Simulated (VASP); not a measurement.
# Relaxed cell of BiTeBr: a test of cutoff and mesh

How far does the relaxed cell of BiTeBr depend on cutoff and k mesh? The starting structure is a computed structure from the Materials Project. The first relaxation on each setting starts from this cell expanded by 3 % in volume.

Method: Kohn-Sham DFT with plane waves and PAW; PBEsol, in VASP 6.6.1.

## (1) The starting structure

Symmetry: P3m1, No. 156, trigonal system. Conventional cell: a = 4.310 Å, b = 4.310 Å, c = 6.808 Å, α = 90.00°, β = 90.00°, γ = 120.00°. Bi has 3 Te at 3.03 Å and 3 Br at 3.11 Å nearest. Te has 3 Bi at 3.03 Å nearest. Nearest to Br lie 3 Bi at 3.11 Å. Farther neighbours and most contacts between anions are not listed.

Structure file:

```
Bi Te Br
1.0
     4.30963    0.00000    0.00000
    -2.15481    3.73224    0.00000
     0.00000    0.00000    6.80777
Bi Te Br
1 1 1
Direct
  0.00000 0.00000 0.00615
  0.33333 0.66667 0.26093
  0.66667 0.33333 0.73292
```

## (2) Reference relaxation

This run starts from the cell of an earlier relaxation, which isn't shown and hadn't converged.

File INCAR:

```
SYSTEM = BiTeBr
PREC = Accurate
ENCUT = 450
EDIFF = 1E-06
NELM = 100
ISMEAR = 0
SIGMA = 0.03
LREAL = .FALSE.
ALGO = Normal
GGA = PS
NBANDS = 20
LORBIT = 11
LWAVE = .FALSE.
LCHARG = .FALSE.
KPAR = 2
IBRION = 2
NSW = 50
ISIF = 3
EDIFFG = -0.004
```

File POSCAR:

```
BiTeBr
1.0
    4.2635864437      0.0000000000      0.0000000000
   -2.1317932219      3.6923741715      0.0000000000
    0.0000000000      0.0000000000      6.5314967085
Bi Te Br
1 1 1
Direct
    0.0000000000      0.0000000000      0.0060084374
    0.3333333333      0.6666666667      0.2727260958
    0.6666666667      0.3333333333      0.7212654668
```

File KPOINTS:

```
Automatic mesh
0
Gamma
6 6 4
0 0 0
```

PAW data sets: Bi_d, Te and Br (PBE family, release 64).

On the command line:

```sh
$ mpirun -np 2 vasp_std
```

The log of the run:

```text
[banner, memory and clock lines left out]
running    2 mpi-ranks, on    1 nodes
 distrk:  each k-point on    1 cores,    2 groups
 distr:  one band on    1 cores,    1 groups

 POSCAR found type information on POSCAR BiTeBr
 POSCAR found :  3 types and       3 ions
|                                                                             |
|               ----> ADVICE to this user running VASP <----                  |
|                                                                             |
|     You enforced a specific xc type in the INCAR file but a different       |
|     [... a line on the potential file left out ...]
|     I HOPE YOU KNOW WHAT YOU ARE DOING!                                     |
|                                                                             |

 LDA part: xc-table for (Slater+PW92), standard interpolation
 POSCAR, INCAR and KPOINTS ok, starting setup
 FFT: planning ... GRIDC
 FFT: planning ... GRID_SOFT
 FFT: planning ... GRID
 WAVECAR not read
 entering main loop
       N       E                     dE             d eps       ncg     rms          rms(c)
DAV:   1     0.218204138240E+03    0.21820E+03   -0.12042E+04   968   0.119E+03
DAV:   2     0.803103774609E+01   -0.21017E+03   -0.20329E+03  1112   0.308E+02
DAV:   3    -0.108259739531E+02   -0.18857E+02   -0.18664E+02  1192   0.103E+02
DAV:   4    -0.113347497139E+02   -0.50878E+00   -0.50812E+00  1104   0.199E+01
DAV:   5    -0.113554275719E+02   -0.20678E-01   -0.20677E-01  1404   0.384E+00    0.558E+00
DAV:   6    -0.110889605292E+02    0.26647E+00   -0.82266E-01  1136   0.532E+00    0.381E+00
DAV:   7    -0.110858785248E+02    0.30820E-02   -0.20688E-01  1152   0.212E+00    0.129E+00
DAV:   8    -0.110847758668E+02    0.11027E-02   -0.15745E-02  1096   0.874E-01    0.469E-01
DAV:   9    -0.110850801530E+02   -0.30429E-03   -0.27914E-03  1116   0.362E-01    0.999E-02
DAV:  10    -0.110850763849E+02    0.37681E-05   -0.19037E-04  1304   0.815E-02    0.569E-02
DAV:  11    -0.110851017336E+02   -0.25349E-04   -0.69657E-05  1092   0.424E-02    0.187E-02
DAV:  12    -0.110851012306E+02    0.50305E-06   -0.48915E-06  1108   0.145E-02
   1 F= -.11085101E+02 E0= -.11085101E+02  d E =-.110851E+02
[... from here on, the cycles between the ionic steps are left out ...]
   2 F= -.11085105E+02 E0= -.11085105E+02  d E =-.394236E-05
   3 F= -.11085106E+02 E0= -.11085106E+02  d E =-.431237E-05
   4 F= -.11085109E+02 E0= -.11085109E+02  d E =-.393087E-05
   5 F= -.11085117E+02 E0= -.11085117E+02  d E =-.110058E-04
   6 F= -.11085112E+02 E0= -.11085112E+02  d E =-.632418E-05
   7 F= -.11085025E+02 E0= -.11085025E+02  d E =0.803924E-04
   8 F= -.11085102E+02 E0= -.11085102E+02  d E =0.316871E-05
   9 F= -.11085109E+02 E0= -.11085109E+02  d E =-.312546E-05
  10 F= -.11085110E+02 E0= -.11085110E+02  d E =-.473681E-05
  11 F= -.11085113E+02 E0= -.11085113E+02  d E =-.236813E-05
  12 F= -.11085104E+02 E0= -.11085104E+02  d E =0.619196E-05
  13 F= -.11085109E+02 E0= -.11085109E+02  d E =0.113275E-05
  14 F= -.11085112E+02 E0= -.11085112E+02  d E =-.200083E-05
  15 F= -.11085113E+02 E0= -.11085113E+02  d E =-.284432E-05
  16 F= -.11085113E+02 E0= -.11085113E+02  d E =-.299597E-05
  17 F= -.11085120E+02 E0= -.11085120E+02  d E =-.704459E-05
  18 F= -.11085103E+02 E0= -.11085103E+02  d E =0.106369E-04
  19 F= -.11085111E+02 E0= -.11085111E+02  d E =0.264232E-05
  20 F= -.11085118E+02 E0= -.11085118E+02  d E =-.436088E-05
  21 F= -.11085119E+02 E0= -.11085119E+02  d E =-.561806E-05
  22 F= -.11085119E+02 E0= -.11085119E+02  d E =-.598014E-05
  23 F= -.11085119E+02 E0= -.11085119E+02  d E =-.613909E-05
  24 F= -.11085119E+02 E0= -.11085119E+02  d E =-.620905E-05
 curvature:  -0.03 expect dE=-0.346E-06 dE for cont linesearch -0.589E-07
 ZBRENT: accuracy reached
 trial: gam= 0.00000 g(F)=  0.216E-05 g(S)=  0.829E-05 ort =-0.788E-05 (trialstep = 0.612E+00)
 search vector abs. value=  0.104E-04
 bond charge predicted
       N       E                     dE             d eps       ncg     rms          rms(c)
DAV:   1    -0.110851433039E+02   -0.23782E-04   -0.81549E-04  1268   0.296E-01    0.260E-02
DAV:   2    -0.110851260920E+02    0.17212E-04   -0.45696E-05  1260   0.751E-02    0.112E-02
DAV:   3    -0.110851222339E+02    0.38581E-05   -0.16885E-05  1160   0.448E-02    0.329E-03
DAV:   4    -0.110851224142E+02   -0.18033E-06   -0.62841E-07   504   0.659E-03
  25 F= -.11085122E+02 E0= -.11085122E+02  d E =-.292946E-05
 trial-energy change:   -0.000003  1 .order   -0.000005   -0.000006   -0.000003
 step:   1.3327(harm=  1.3327)  dis= 0.00034  next Energy=   -11.085126 (dE=-0.696E-05)
 reached required accuracy - stopping structural energy minimisation
```

Run time: 2.8 min. Hardware: 2 MPI ranks of AMD EPYC 7R43, shared host; peak memory 0.41 GiB; 5.6 min of CPU time.

Lines that name or quote the potential files are left out of all logs, and their timing lines are given in words.

From OUTCAR (step 2):

```text
ion  position               nearest neighbor table
   1  0.000  0.000  0.006-   2 3.02   2 3.02   2 3.02   3 3.09   3 3.09   3 3.09
   2  0.333  0.667  0.273-   1 3.02   1 3.02   1 3.02
   3  0.667  0.333  0.721-   1 3.09   1 3.09   1 3.09

  LATTYP: Found a hexagonal cell.
 ALAT       =     4.2635864437
 C/A-ratio  =     1.5319254798

 Subroutine GETGRP returns: Found  6 space group operations
 (whereof  6 operations were pure point group operations)

The static configuration has the point symmetry C_3v.

 Found     24 irreducible k-points:

   k-points           NKPTS =     24   k-points in BZ     NKDIM =     24   number of bands    NBANDS=     20

   dimension x,y,z NGX =    30 NGY =   30 NGZ =   48
   dimension x,y,z NGXF=    60 NGYF=   60 NGZF=   96

   ENCUT  =  450.0 eV  33.07 Ry    5.75 a.u.   7.37  7.37 11.30*2*pi/ulx,y,z

   NELECT =      28.0000    total number of electrons

 k-points in reciprocal lattice and weights: Automatic mesh
   0.00000000  0.00000000  0.00000000       0.007
   0.16666667 -0.00000000  0.00000000       0.042
   0.33333333  0.00000000  0.00000000       0.042
   0.50000000  0.00000000  0.00000000       0.021
   0.16666667  0.16666667  0.00000000       0.042
   0.33333333  0.16666667  0.00000000       0.083
   0.33333333  0.33333333  0.00000000       0.014
   0.00000000  0.00000000  0.25000000       0.014
   0.16666667 -0.00000000  0.25000000       0.042
[...]
0.33333333  0.16666667  0.50000000       0.083
   0.33333333  0.33333333  0.50000000       0.014

 average (electrostatic) potential at core
       1-106.8253       2 -89.8174       3 -61.4355

 E-fermi :   3.8113

 k-point     1 :       0.0000    0.0000    0.0000
  band No.  band energies     occupation
    ...
     10       1.7036      2.00000
     11       1.7036      2.00000
     12       2.8000      2.00000
     13       2.9971      2.00000
     14       2.9971      2.00000
     15       5.2594      0.00000
     16       6.0513      0.00000
     17       6.0513      0.00000
     18      10.0028      0.00000
     19      10.6999      0.00000
    ...

 k-point     2 :       0.1667   -0.0000    0.0000
  band No.  band energies     occupation
    ...
     10       1.2454      2.00000
     11       1.4021      2.00000
     12       2.7944      2.00000
     13       2.9178      2.00000
     14       3.3077      2.00000
     15       5.4207      0.00000
     16       6.2400      0.00000
     17       6.2957      0.00000
     18       9.5300      0.00000
     19      10.5200      0.00000
    ...

 k-point     3 :       0.3333    0.0000    0.0000
  band No.  band energies     occupation
    ...
     10       0.4510      2.00000
     11       0.9213      2.00000
     12       2.0210      2.00000
     13       2.7525      2.00000
     14       3.1691      2.00000
     15       5.4663      0.00000
     16       6.5156      0.00000
     17       7.2192      0.00000
     18       8.5432      0.00000
     19      11.1048      0.00000
    ...

  Total       -0.0102690     -0.0102690      0.0100420      0.0000000     -0.0000000      0.0000000
  in kB       -0.1598274     -0.1598274      0.1562936      0.0000000     -0.0000000      0.0000000
  external PRESSURE =      -0.0544537 kB  Pullay stress =       0.0000000 kB

  energy-cutoff  :      450.00
  volume of cell :      102.94
      direct lattice vectors                 reciprocal lattice vectors
     4.265577696 -0.000000000 -0.000000000     0.234434834  0.135351015  0.000000000
    -2.132788848  3.694098647  0.000000000     0.000000000  0.270702029 -0.000000000
    -0.000000000  0.000000000  6.532840324     0.000000000 -0.000000000  0.153072775

 POSITION                                       TOTAL-FORCE (eV/Angst)
 -----------------------------------------------------------------------------------
     -0.00000      0.00000      0.03858        -0.000000      0.000000      0.000412
     -0.00000      2.46273      1.77888        -0.000000      0.000000      0.000664
      2.13279      1.23137      4.71538         0.000000     -0.000000     -0.001076
 -----------------------------------------------------------------------------------
    total drift:                               -0.000000     -0.000000     -0.001778

  FREE ENERGIE OF THE ION-ELECTRON SYSTEM (eV)
  ---------------------------------------------------
  free  energy   TOTEN  =       -11.0851224142 eV

  energy  without entropy=      -11.0851224142  energy(sigma->0) =      -11.08512241

 reached required accuracy - stopping structural energy minimisation

 total charge
# of ion       s       p       d       tot
------------------------------------------
    1        1.612   1.082   9.954  12.648
    2        1.403   1.922   0.023   3.348
    3        1.614   3.184   0.013   4.811
--------------------------------------------------
tot          4.629   6.187   9.990  20.806

[... 3 further parts left out ...]
```

CONTCAR:

```
BiTeBr
   1.00000000000000
     4.2655776960221745   -0.0000000000000269   -0.0000000000000001
    -2.1327888480611343    3.6940986465963959    0.0000000000000000
    -0.0000000000000001    0.0000000000000001    6.5328403237732617
  Bi              Te              Br
     1     1     1
Direct
     0.0000000000000000    0.0000000000000000    0.0059048712716511
     0.3333333332999970    0.6666666667000030    0.2722987857423496
     0.6666666667000030    0.3333333332999970    0.7217963429859995
```

Logs of long relaxations may skip ionic steps without a mark.

The PAW data sets were made with PBE, which is usual practice but a small mismatch for other functionals. The run keeps the 6 symmetry operations of its start, so it cannot find a distortion of lower symmetry.

The reference relaxation ends at 34.314 Å³ an atom. Pressures at 0.985 and 1.015 times this volume, from two more relaxations that aren't shown, give a bulk modulus of 16.5 GPa.

## (3) Relaxation with a cutoff of 240 eV

Against step 2 the input has ENCUT = 240. This run starts from the cell of an earlier relaxation, which isn't shown; the restart sets up the plane waves anew.

Changes to INCAR since step 2:

```diff
@@ -2,3 +2,3 @@
 PREC = Accurate
-ENCUT = 450
+ENCUT = 240
 EDIFF = 1E-06
```

File POSCAR:

```
BiTeBr
1.0
    4.2560652464      0.0000000000      0.0000000000
   -2.1280326232      3.6858606236      0.0000000000
    0.0000000000      0.0000000000      6.5290811078
Bi Te Br
1 1 1
Direct
    0.0000000000      0.0000000000      0.0060527245
    0.3333333333      0.6666666667      0.2732535666
    0.6666666667      0.3333333333      0.7206937090
```

KPOINTS is that of step 2.

On the command line:

```sh
$ mpirun -np 2 vasp_std
```

The log of the run:

```text
[banner, memory and clock lines left out]
running    2 mpi-ranks, on    1 nodes
[...]
[... a notice as in an earlier step ...]

 LDA part: xc-table for (Slater+PW92), standard interpolation
 POSCAR, INCAR and KPOINTS ok, starting setup
[...]
entering main loop
       N       E                     dE             d eps       ncg     rms          rms(c)
DAV:   1     0.157302515983E+03    0.15730E+03   -0.89396E+03  1020   0.733E+02
DAV:   2     0.319718394844E-01   -0.15727E+03   -0.15187E+03  1184   0.237E+02
DAV:   3    -0.111300974122E+02   -0.11162E+02   -0.11094E+02  1116   0.728E+01
DAV:   4    -0.113421919597E+02   -0.21209E+00   -0.21200E+00  1172   0.121E+01
[...]
DAV:  10    -0.110787411287E+02    0.59053E-05   -0.16857E-04  1272   0.742E-02    0.546E-02
DAV:  11    -0.110787666655E+02   -0.25537E-04   -0.65823E-05  1092   0.392E-02    0.168E-02
DAV:  12    -0.110787662591E+02    0.40642E-06   -0.43576E-06  1116   0.125E-02
   1 F= -.11078766E+02 E0= -.11078766E+02  d E =-.110788E+02
[... from here on, the cycles between the ionic steps are left out ...]
   2 F= -.11079353E+02 E0= -.11079353E+02  d E =-.586466E-03
   3 F= -.11079854E+02 E0= -.11079854E+02  d E =-.108791E-02
   4 F= -.11079853E+02 E0= -.11079853E+02  d E =-.108640E-02
   5 F= -.11080117E+02 E0= -.11080117E+02  d E =-.263991E-03
   6 F= -.11080425E+02 E0= -.11080425E+02  d E =-.572780E-03
   7 F= -.11080581E+02 E0= -.11080581E+02  d E =-.155272E-03
   8 F= -.11080771E+02 E0= -.11080771E+02  d E =-.345432E-03
   9 F= -.11081009E+02 E0= -.11081009E+02  d E =-.237914E-03
  10 F= -.11081097E+02 E0= -.11081097E+02  d E =-.326064E-03
  11 F= -.11081097E+02 E0= -.11081097E+02  d E =-.326463E-03
  12 F= -.11081122E+02 E0= -.11081122E+02  d E =-.244097E-04
  13 F= -.11081109E+02 E0= -.11081109E+02  d E =-.118976E-04
  14 F= -.11081118E+02 E0= -.11081118E+02  d E =-.211008E-04
  15 F= -.11081121E+02 E0= -.11081121E+02  d E =-.239006E-04
  16 F= -.11081122E+02 E0= -.11081122E+02  d E =-.247424E-04
  17 F= -.11081122E+02 E0= -.11081122E+02  d E =-.248860E-04
  18 F= -.11081125E+02 E0= -.11081125E+02  d E =-.230811E-05
 trial-energy change:   -0.000002  1 .order   -0.000003   -0.000005   -0.000001
 step:   0.9803(harm=  0.9803)  dis= 0.00026  next Energy=   -11.081126 (dE=-0.331E-05)
 reached required accuracy - stopping structural energy minimisation
```

The job ended after 79 s (2 MPI ranks; peak memory 0.26 GiB; 2.6 min of CPU time).

From OUTCAR (step 3):

```text
  Total       -0.0113522     -0.0113522     -0.0015856      0.0000000      0.0000000      0.0000000
  in kB       -0.1804473     -0.1804473     -0.0252034      0.0000000      0.0000000      0.0000000
  external PRESSURE =      -0.1286993 kB  Pullay stress =       0.0000000 kB

 POSITION                                       TOTAL-FORCE (eV/Angst)
 -----------------------------------------------------------------------------------
      0.00000      0.00000      0.04088         0.000000     -0.000000     -0.001943
     -0.00000      2.45117      1.78625        -0.000000      0.000000      0.000778
      2.12278      1.22559      4.63002        -0.000000      0.000000      0.001165
 -----------------------------------------------------------------------------------
    total drift:                                0.000001     -0.000000      0.000960

  FREE ENERGIE OF THE ION-ELECTRON SYSTEM (eV)
  ---------------------------------------------------
  free  energy   TOTEN  =       -11.0811245308 eV

  energy  without entropy=      -11.0811245308  energy(sigma->0) =      -11.08112453

[... 2 parts as in an earlier step ...]

[... 2 further parts left out ...]
[key lines of the parts left out:]
E-fermi :   4.1231
```

With a cutoff of 240 eV the cell ends at 33.598 Å³ an atom, -2.08 % from the reference, and since the restart alone still moved it by -1.6 % it may not have settled; the bulk modulus is 22.1 GPa against 16.5 GPa.

## (4) Relaxation with a 3×3×2 mesh

Against step 2 the input has a 3×3×2 mesh. This run starts from the cell of an earlier relaxation, which isn't shown; the restart sets up the plane waves anew.

Changes to INCAR since step 3:

```diff
@@ -2,3 +2,3 @@
 PREC = Accurate
-ENCUT = 240
+ENCUT = 450
 EDIFF = 1E-06
```

File POSCAR:

```
BiTeBr
1.0
    4.2994090271      0.0000000000      0.0000000000
   -2.1497045136      3.7233974387      0.0000000000
    0.0000000000      0.0000000000      6.6880404977
Bi Te Br
1 1 1
Direct
    0.0000000000      0.0000000000      0.0066644270
    0.3333333333      0.6666666667      0.2607566455
    0.6666666667      0.3333333333      0.7325789275
```

File KPOINTS:

```
Automatic mesh
0
Gamma
3 3 2
0 0 0
```

On the command line:

```sh
$ mpirun -np 2 vasp_std
```

The log of the run:

```text
[... set-up lines as in an earlier step ...]
 entering main loop
       N       E                     dE             d eps       ncg     rms          rms(c)
DAV:   1     0.220313015565E+03    0.22031E+03   -0.11948E+04   240   0.117E+03
DAV:   2     0.798846959078E+01   -0.21232E+03   -0.20407E+03   300   0.310E+02
DAV:   3    -0.107708595877E+02   -0.18759E+02   -0.18625E+02   292   0.103E+02
DAV:   4    -0.112764352566E+02   -0.50558E+00   -0.50524E+00   292   0.203E+01
[...]
DAV:  10    -0.110139471257E+02   -0.16040E-04   -0.16111E-04   340   0.757E-02    0.538E-02
DAV:  11    -0.110139763340E+02   -0.29208E-04   -0.54912E-05   280   0.385E-02    0.183E-02
DAV:  12    -0.110139769998E+02   -0.66579E-06   -0.35606E-06   276   0.129E-02
   1 F= -.11013977E+02 E0= -.11013977E+02  d E =-.110140E+02
[...]
2 F= -.11013980E+02 E0= -.11013980E+02  d E =-.257426E-05
[...]
3 F= -.11013977E+02 E0= -.11013977E+02  d E =-.270186E-06
[...]
4 F= -.11013979E+02 E0= -.11013979E+02  d E =-.248075E-05
[...]
5 F= -.11013980E+02 E0= -.11013980E+02  d E =-.302245E-05
[...]
reached required accuracy - stopping structural energy minimisation
```

Wall time 27 s (2 MPI ranks); peak memory 0.35 GiB; 51 s of CPU time.

OUTCAR, selected parts (step 4):

```text
  Total        0.0099328      0.0099328      0.0047363     -0.0000000      0.0000000      0.0000000
  in kB        0.1486865      0.1486865      0.0708992     -0.0000000      0.0000000      0.0000000
  external PRESSURE =       0.1227574 kB  Pullay stress =       0.0000000 kB

 POSITION                                       TOTAL-FORCE (eV/Angst)
 -----------------------------------------------------------------------------------
      0.00000      0.00000      0.04493        -0.000000     -0.000000     -0.000200
     -0.00000      2.48215      1.74342         0.000000      0.000000      0.003635
      2.14960      1.24107      4.89821        -0.000000      0.000000     -0.003436
 -----------------------------------------------------------------------------------
    total drift:                                0.000000      0.000000      0.001300

  FREE ENERGIE OF THE ION-ELECTRON SYSTEM (eV)
  ---------------------------------------------------
  free  energy   TOTEN  =       -11.0139800222 eV

  energy  without entropy=      -11.0139800222  energy(sigma->0) =      -11.01398002

[... 1 part as in an earlier step ...]

[... 3 further parts left out ...]
[key lines of the parts left out:]
E-fermi :   3.3764
```

With a 3×3×2 mesh the cell ends at 35.677 Å³ an atom, +3.97 % from the reference; the bulk modulus is 11.8 GPa against 16.5 GPa.

(Continued in part 2 of 2.)

[Lines on the potential files, build, host, timing and source positions are cut from VASP's logs without a mark.]

[Logs are printed without paths, hosts, clocks, repeated set-up lines and the standing remarks that a program may print on its own settings, such as how far it seeks lower states.]

[Hosts, paths, dates, database ids (printed as entryN), source tags and the programs' standing remarks are cut or masked in the printed files.]
